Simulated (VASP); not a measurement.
# MgSi10N16 (a cell with a defect) in VASP: a series of runs

The runs below take MgSi10N16 (a cell with a defect) through single point, with LDA, PBEsol.

All numbers are computed with VASP 6.6.1; they aren't measurements. Logs are shortened: lines on timing, memory, paths and dates and some standing lists are left out, and cuts for length are marked.

**1. The cell of the first run**

The cell holds a defect, 27 atoms: a = 7.664 Å, b = 7.664 Å, c = 5.853 Å, α = 90.00°, β = 90.00°, γ = 120.00°.

**2. Single point, LDA**

The input, INCAR:

```
SYSTEM = MgSi10N16
PREC = Accurate
ENCUT = 520
EDIFF = 1E-6
ISMEAR = -1
SIGMA = 0.01
LREAL = .FALSE.
LASPH = .TRUE.
NELM = 120
ALGO = Normal
ISIF = 2
LWAVE = .FALSE.
LCHARG = .TRUE.
LELF = .TRUE.
LVHAR = .TRUE.
NELECT = 128.0
NBANDS = 80
GGA_COMPAT = .FALSE.
```

The input, KPOINTS:

```
Automatic mesh
0
Gamma
  1 1 1
  0.25 0.25 0.25
```

The input, POSCAR:

```
MgSi10N16
1.0
    7.6639217100      0.0000000000      0.0000000000
   -3.8319608600      6.6371509000      0.0000000000
    0.0000000000      0.0000000000      5.8525451500
Si Mg N
10 1 16
Direct
    0.2187031700      0.8428574100      0.3803618200
    0.8260042000      0.5794610900      0.1263278600
    0.1824246400      0.4167064800      0.3767066600
    0.5507810900      0.6880865500      0.3755351900
    0.7664122300      0.1521178800      0.1261481900
    0.2188842600      0.8434252700      0.8670112900
    0.8133388000      0.5689524600      0.6267183500
    0.1824499900      0.4169194200      0.8710679100
    0.5509398800      0.6888994200      0.8746203700
    0.7595388200      0.1547373400      0.6264641300
    0.4170448100      0.2591245600      0.1278943900
    0.3175840100      0.6829791200      0.3705373000
    0.6984503600      0.3291269400      0.1299985000
    0.9621937900      0.6612389400      0.3775094400
    0.2608962500      0.9647788500      0.1240749100
    0.6896239600      0.7061092500      0.1254601900
    0.3961480200      0.4151132200      0.3787029900
    0.0376859000      0.3085431300      0.1235334200
    0.6971308000      0.0091967900      0.3754159100
    0.3173221000      0.6832099800      0.8691530900
    0.6876478900      0.3240081400      0.6311194100
    0.9624244200      0.6619823700      0.8751248800
    0.2638618500      0.9709918900      0.6236135600
    0.6889549100      0.7084662200      0.6252821100
    0.3963670100      0.4162425200      0.8784048600
    0.0351316900      0.3097322400      0.6236979000
    0.6967112200      0.0085276200      0.8768555200
```

Potentials or basis: VASP PAW LDA potentials, release 64 (Si, Mg, N).

The run is started by

```bash
cat potpaw_LDA.64/Si/POTCAR potpaw_LDA.64/Mg/POTCAR potpaw_LDA.64/N/POTCAR > POTCAR
mpirun -np 1 vasp_std > vasp.out
```

OUTCAR:

```text
SYSTEM = MgSi10N16
   PREC = Accurate
   ENCUT = 520
   EDIFF = 1E-6
   ISMEAR = -1
   LREAL = .FALSE.
   LASPH = .TRUE.
   NELM = 120
   ISIF = 2
   NELECT = 128.0

 ion  position               nearest neighbor table
   1  0.219  0.843  0.380-  23 1.66  15 1.71  12 1.73  14 1.75   6 2.85   6 3.00   2 3.04   7 3.10
                            11 3.13   3 3.14
   2  0.826  0.579  0.126-  13 1.66  14 1.73  22 1.73  16 1.75  11 2.86   7 2.93   7 2.93   4 3.00
                             9 3.01   1 3.04   6 3.06   5 3.07
   3  0.182  0.417  0.377-  17 1.64  26 1.76  12 1.77  18 1.79   4 2.53   8 2.89   8 2.96  11 3.00
                             1 3.14
   4  0.551  0.688  0.376-  24 1.77  12 1.77  16 1.77  17 1.82  19 2.13   3 2.53   9 2.92   9 2.93
                             7 2.98   2 3.00  11 3.25
   5  0.766  0.152  0.126-  13 1.68  19 1.74  27 1.74  18 1.81  10 2.93  10 2.93   2 3.07  11 3.17

   6  0.219  0.843  0.867-  23 1.66  15 1.71  20 1.73  22 1.75   1 2.85   1 3.00   2 3.06   7 3.09
                             8 3.14  11 3.15
   7  0.813  0.569  0.627-  21 1.63  24 1.75  22 1.76  14 1.77   2 2.93   2 2.93   9 2.97   4 2.98
                            10 2.99   6 3.09   1 3.10
   8  0.182  0.417  0.871-  25 1.64  26 1.77  20 1.77  18 1.78   9 2.54   3 2.89   3 2.96  11 3.02
                             6 3.14
   9  0.551  0.689  0.875-  24 1.76  20 1.77  16 1.78  25 1.82  27 2.12   8 2.54   4 2.92   4 2.93
                             7 2.97   2 3.01  11 3.27
  10  0.760  0.155  0.626-  21 1.64  27 1.76  19 1.76  26 1.83   5 2.93   5 2.93   7 2.99
  11  0.417  0.259  0.128-  13 1.94  25 1.95  17 1.95  15 1.95   2 2.86   3 3.00   8 3.02   1 3.13
                             6 3.15   5 3.17   4 3.25   9 3.27
  12  0.318  0.683  0.371-   1 1.73   3 1.77   4 1.77
  13  0.698  0.329  0.130-   2 1.66   5 1.68  11 1.94
  14  0.962  0.661  0.378-   2 1.73   1 1.75   7 1.77
  15  0.261  0.965  0.124-   1 1.71   6 1.71  11 1.95
  16  0.690  0.706  0.125-   2 1.75   4 1.77   9 1.78
  17  0.396  0.415  0.379-   3 1.64   4 1.82  11 1.95
  18  0.038  0.309  0.124-   8 1.78   3 1.79   5 1.81
  19  0.697  0.009  0.375-   5 1.74  10 1.76   4 2.13
  20  0.317  0.683  0.869-   6 1.73   8 1.77   9 1.77
  21  0.688  0.324  0.631-   7 1.63  10 1.64
  22  0.962  0.662  0.875-   2 1.73   6 1.75   7 1.76
  23  0.264  0.971  0.624-   6 1.66   1 1.66
  24  0.689  0.708  0.625-   7 1.75   9 1.76   4 1.77
  25  0.396  0.416  0.878-   8 1.64   9 1.82  11 1.95
  26  0.035  0.310  0.624-   3 1.76   8 1.77  10 1.83
  27  0.697  0.009  0.877-   5 1.74  10 1.76   9 2.12

  LATTYP: Found a hexagonal cell.
 ALAT       =     7.6639217100
 C/A-ratio  =     0.7636488695

  Lattice vectors:

 A1 = (   7.6639217100,   0.0000000000,   0.0000000000)
 A2 = (  -3.8319608600,   6.6371509000,   0.0000000000)
 A3 = (   0.0000000000,   0.0000000000,   5.8525451500)

Analysis of symmetry for initial positions (statically):
=====================================================================
 Subroutine PRICEL returns:
 Original cell was already a primitive cell.

 Routine SETGRP: Setting up the symmetry group for a
 hexagonal supercell.

 Subroutine GETGRP returns: Found  1 space group operations
 (whereof  1 operations were pure point group operations)
 out of a pool of 24 trial point group operations.

The static configuration has the point symmetry C_1 .

Analysis of symmetry for dynamics (positions and initial velocities):
=====================================================================
 Subroutine PRICEL returns:
 Original cell was already a primitive cell.

 Routine SETGRP: Setting up the symmetry group for a
 hexagonal supercell.

 Subroutine GETGRP returns: Found  1 space group operations
 (whereof  1 operations were pure point group operations)
 out of a pool of 24 trial point group operations.

The dynamic configuration has the point symmetry C_1 .

 Subroutine INISYM returns: Found  1 space group operations
 (whereof  1 operations are pure point group operations),
 and found     1 'primitive' translations

----------------------------------------------------------------------------------------

                                     Primitive cell

  volume of cell :     297.6991

  direct lattice vectors                    reciprocal lattice vectors
[... 42 lines left out ...]
                 5           5
                 6           6
[... 19 lines left out ...]
                26          26
                27          27

----------------------------------------------------------------------------------------

 KPOINTS: Automatic mesh

Automatic generation of k-mesh.
 Grid dimensions read from file:
 generate k-points for:    1    1    1

 Generating k-lattice:

  Cartesian coordinates                     Fractional coordinates (reciprocal lattice)
     0.130481500  0.075333529  0.000000000     1.000000000 -0.000000000  0.000000000
     0.000000000  0.150667058  0.000000000     0.000000000  1.000000000  0.000000000
     0.000000000  0.000000000  0.170865833     0.000000000  0.000000000  1.000000000

  Length of vectors
     0.150667058  0.150667058  0.170865833

  Shift w.r.t. Gamma in fractional coordinates (k-lattice)
     0.250000000  0.250000000  0.250000000

 Subroutine IBZKPT returns following result:
 ===========================================

 Found      6 irreducible k-points:

 Following reciprocal coordinates:
            Coordinates               Weight
  0.250000  0.250000  0.250000      2.000000
 -0.250000  0.500000  0.250000      2.000000
  0.500000  0.250000  0.250000      2.000000
 -0.250000 -0.250000  0.250000      2.000000
  0.250000  0.500000  0.250000      2.000000
  0.500000 -0.250000  0.250000      2.000000
   k-points           NKPTS =      6   k-points in BZ     NKDIM =      6   number of bands    NBANDS=     80
   number of dos      NEDOS =    301   number of ions     NIONS =     27
   total plane-waves  NPLWV = 172800
   dimension x,y,z NGX =    60 NGY =   60 NGZ =   48
   dimension x,y,z NGXF=   120 NGYF=  120 NGZF=   96
   ions per type =              10   1  16
   NGX,Y,Z   is equivalent  to a cutoff of  13.02, 13.02, 13.63 a.u.
   NGXF,Y,Z  is equivalent  to a cutoff of  26.03, 26.03, 27.27 a.u.
 SYSTEM =  MgSi10N16
   PREC   = accura    normal or accurate (medium, high low for compatibility)
   ISTART =      0    job   : 0-new  1-cont  2-samecut
   ICHARG =      2    charge: 1-file 2-atom 10-const
   ISPIN  =      1    spin polarized calculation?
   LNONCOLLINEAR =      F non collinear calculations
   LSORBIT =      F    spin-orbit coupling
   LASPH  =      T    aspherical Exc in radial PAW
   ENCUT  =  520.0 eV  38.22 Ry    6.18 a.u.  14.25 14.25 10.88*2*pi/ulx,y,z
   NELM   =    120;   NELMIN=  2; NELMDL= -5     # of ELM steps
   EDIFF  = 0.1E-05   stopping-criterion for ELM
   LREAL  =      F    real-space projection
   EDIFFG = 0.1E-04   stopping-criterion for IOM
   NSW    =      0    number of steps for IOM
   IBRION =     -1    ionic relax: 0-MD 1-quasi-New 2-CG
   NFREE  =      0    steps in history (QN), initial steepest desc. (CG)
   ISIF   =      2    stress and relaxation
   ISYM   =      2    0-nonsym 1-usesym 2-fastsym
   POTIM  = 0.5000    time-step for ionic-motion
   TEBEG  =    0.0;   TEEND  =   0.0 temperature during run
   PSTRESS=    0.0 pullay stress
   NELECT =     128.0000    total number of electrons
   NUPDOWN=      -1.0000    fix difference up-down
   EMIN   =  10.00;   EMAX   =-10.00  energy-range for DOS
   EFERMI =   0.00;   METHOD = LEGACY
   ISMEAR =    -1;   SIGMA  =   0.01  broadening in eV -4-tet -1-fermi 0-gaus
   EFERMI_NEDOS =   21; number of points for ismear=-14 and -15
   IALGO  =     38    algorithm
   IMIX   =      4    mixing-type and parameters
     AMIX     =   0.40;   BMIX     =  1.00
     AMIX_MAG =   1.60;   BMIX_MAG =  1.00
  volume/ion in A,a.u.               =      11.03        74.41
  Fermi-wavevector in a.u.,A,eV,Ry     =   1.235622  2.334987 20.772856  1.526762
  Thomas-Fermi vector in A             =   2.370264
   LORBIT       =      0    0 simple, 1 ext, 2 COOP (PROOUT), +10 PAW based schemes
   GGA     = CA    functional components
   LHFCALC =     F    Hartree Fock is set to
   AEXX    =    0.0000 exact exchange contribution
   IVDW    =     0    specifies the selected vdW correction
   LEPSILON=     F    determine dielectric tensor
   LRPA    =     F    only Hartree local field effects (RPA)
 non-spin polarized calculation
  energy-cutoff  :      520.00
  volume of cell :      297.70
 maximum number of plane-waves:      8005
 NGX is ok and might be reduce to    60
   NGX = 29   NGY = 29   NGZ = 21

 number of electron     128.0000001 magnetization

 Free energy of the ion-electron system (eV)
  ---------------------------------------------------
  ext. energy  EPLUGINS =         0.00000000
  ---------------------------------------------------
  free energy    TOTEN  =      -192.07146138 eV

  energy without entropy =     -192.07146138  energy(sigma->0) =     -192.07146138

 E-fermi :   6.4359     XC(G=0): -11.0756

 val. band max:        6.1278755969   @ k =   0.5000   0.2500   0.2500
 cond. band min:      10.0207421986   @ k =   0.5000   0.2500   0.2500
 fundamental gap:      3.8928666017
 Fermi energy:         6.4359129863

 k-point     1 :       0.2500    0.2500    0.2500
  band No.  band energies     occupation
      1     -12.1781      2.00000
      2     -11.4974      2.00000
      3     -11.0343      2.00000
      4     -10.9464      2.00000
      5     -10.3024      2.00000
      6     -10.0453      2.00000
[... 463 lines left out ...]
     75      11.8936      0.00000
     76      11.9907      0.00000
 [bands above 76 left out]

------------------------ aborting loop because EDIFF is reached ----------------------------------------

  FORCE on cell =-STRESS in cart. coord.  units (eV):
  Direction    XX          YY          ZZ          XY          YZ          ZX
  --------------------------------------------------------------------------------------
  -------------------------------------------------------------------------------------
  Total       69.2416060     52.8722961     48.6300761      0.0324836      0.3240713      0.3724681
  in kB      372.6491976    284.5517293    261.7206606      0.1748223      1.7441092      2.0045744
  external PRESSURE =     306.3071958 kB  Pullay stress =       0.0000000 kB

 VOLUME and BASIS-vectors are now :
 -----------------------------------------------------------------------------
  energy-cutoff  :      520.00
  volume of cell :      297.70
      direct lattice vectors                 reciprocal lattice vectors
     7.663921710  0.000000000  0.000000000     0.130481500  0.075333529  0.000000000
    -3.831960860  6.637150900  0.000000000     0.000000000  0.150667058  0.000000000
     0.000000000  0.000000000  5.852545150     0.000000000  0.000000000  0.170865833

 POSITION                                       TOTAL-FORCE (eV/Angst)
 -----------------------------------------------------------------------------------
     -1.55367      5.59417      2.22608        -0.046699     -0.088160      0.025116
      4.10996      3.84597      0.73934        -0.032325     -0.044503     -0.006594
     -0.19871      2.76574      2.20469         0.021774      0.027883     -0.018028
      1.58442      4.56693      2.19784         0.077216     -0.043771      0.037094
      5.29081      1.00963      0.73829         0.021432      0.089962     -0.001822
     -1.55446      5.59794      5.07422        -0.049676     -0.089399      0.030102
[... 19 lines left out ...]
     -0.91764      2.05574      3.65022        -0.068058      0.066974      0.053998
      5.30686      0.05660      5.13184        -0.049833      0.214834      0.019788
 -----------------------------------------------------------------------------------
    total drift:                                0.000223     -0.000583     -0.000012

  FREE ENERGIE OF THE ION-ELECTRON SYSTEM (eV)
  ---------------------------------------------------
  free  energy   TOTEN  =      -192.0714613814 eV

  energy  without entropy=     -192.0714613814  energy(sigma->0) =     -192.07146138
```

It took 5.9 min on 1 thread of Intel Xeon 8259CL, shared host; peak memory 0.39 GiB.

What came out:

| Property | Result |
| --- | --- |
| Free energy | -192.0715 eV |
| Largest force | 0.434 eV/Å |

Forces on the atoms (eV/Å):
```
Si  -0.047 -0.088  0.025
Si  -0.032 -0.045 -0.007
Si   0.022  0.028 -0.018
Si   0.077 -0.044  0.037
Si   0.021  0.090 -0.002
Si  -0.050 -0.089  0.030
Si  -0.037 -0.051 -0.022
Si   0.023  0.031 -0.016
Si   0.076 -0.047  0.005
Si  -0.007  0.075 -0.035
Mg   0.044  0.124 -0.011
N   -0.018 -0.132  0.092
N    0.114  0.076 -0.079
N    0.062  0.071 -0.022
N    0.137 -0.207 -0.025
N   -0.103 -0.240  0.036
N   -0.230  0.257 -0.214
N   -0.076  0.057  0.067
N   -0.063  0.197 -0.009
N    0.000 -0.120  0.084
N    0.315  0.157 -0.083
N    0.050  0.051 -0.027
N    0.150 -0.407 -0.021
N   -0.117 -0.248  0.030
N   -0.192  0.222  0.110
N   -0.068  0.067  0.054
N   -0.050  0.215  0.020
```

Levels at points of the mesh, in eV from the Fermi level:
```csv
k point,band 61,band 62,band 63,band 64,band 65,band 66,band 67,band 68
"(0.25, 0.25, 0.25)",-1.27,-0.83,-0.75,-0.35,3.78,3.80,4.01,4.06
```

Caveat: the cell carries a net charge on a neutralising background, which shifts energy and pressure; the cell is charged against a uniform background, so pressure and absolute levels hang on convention.

(Continued in part 2 of 2.)
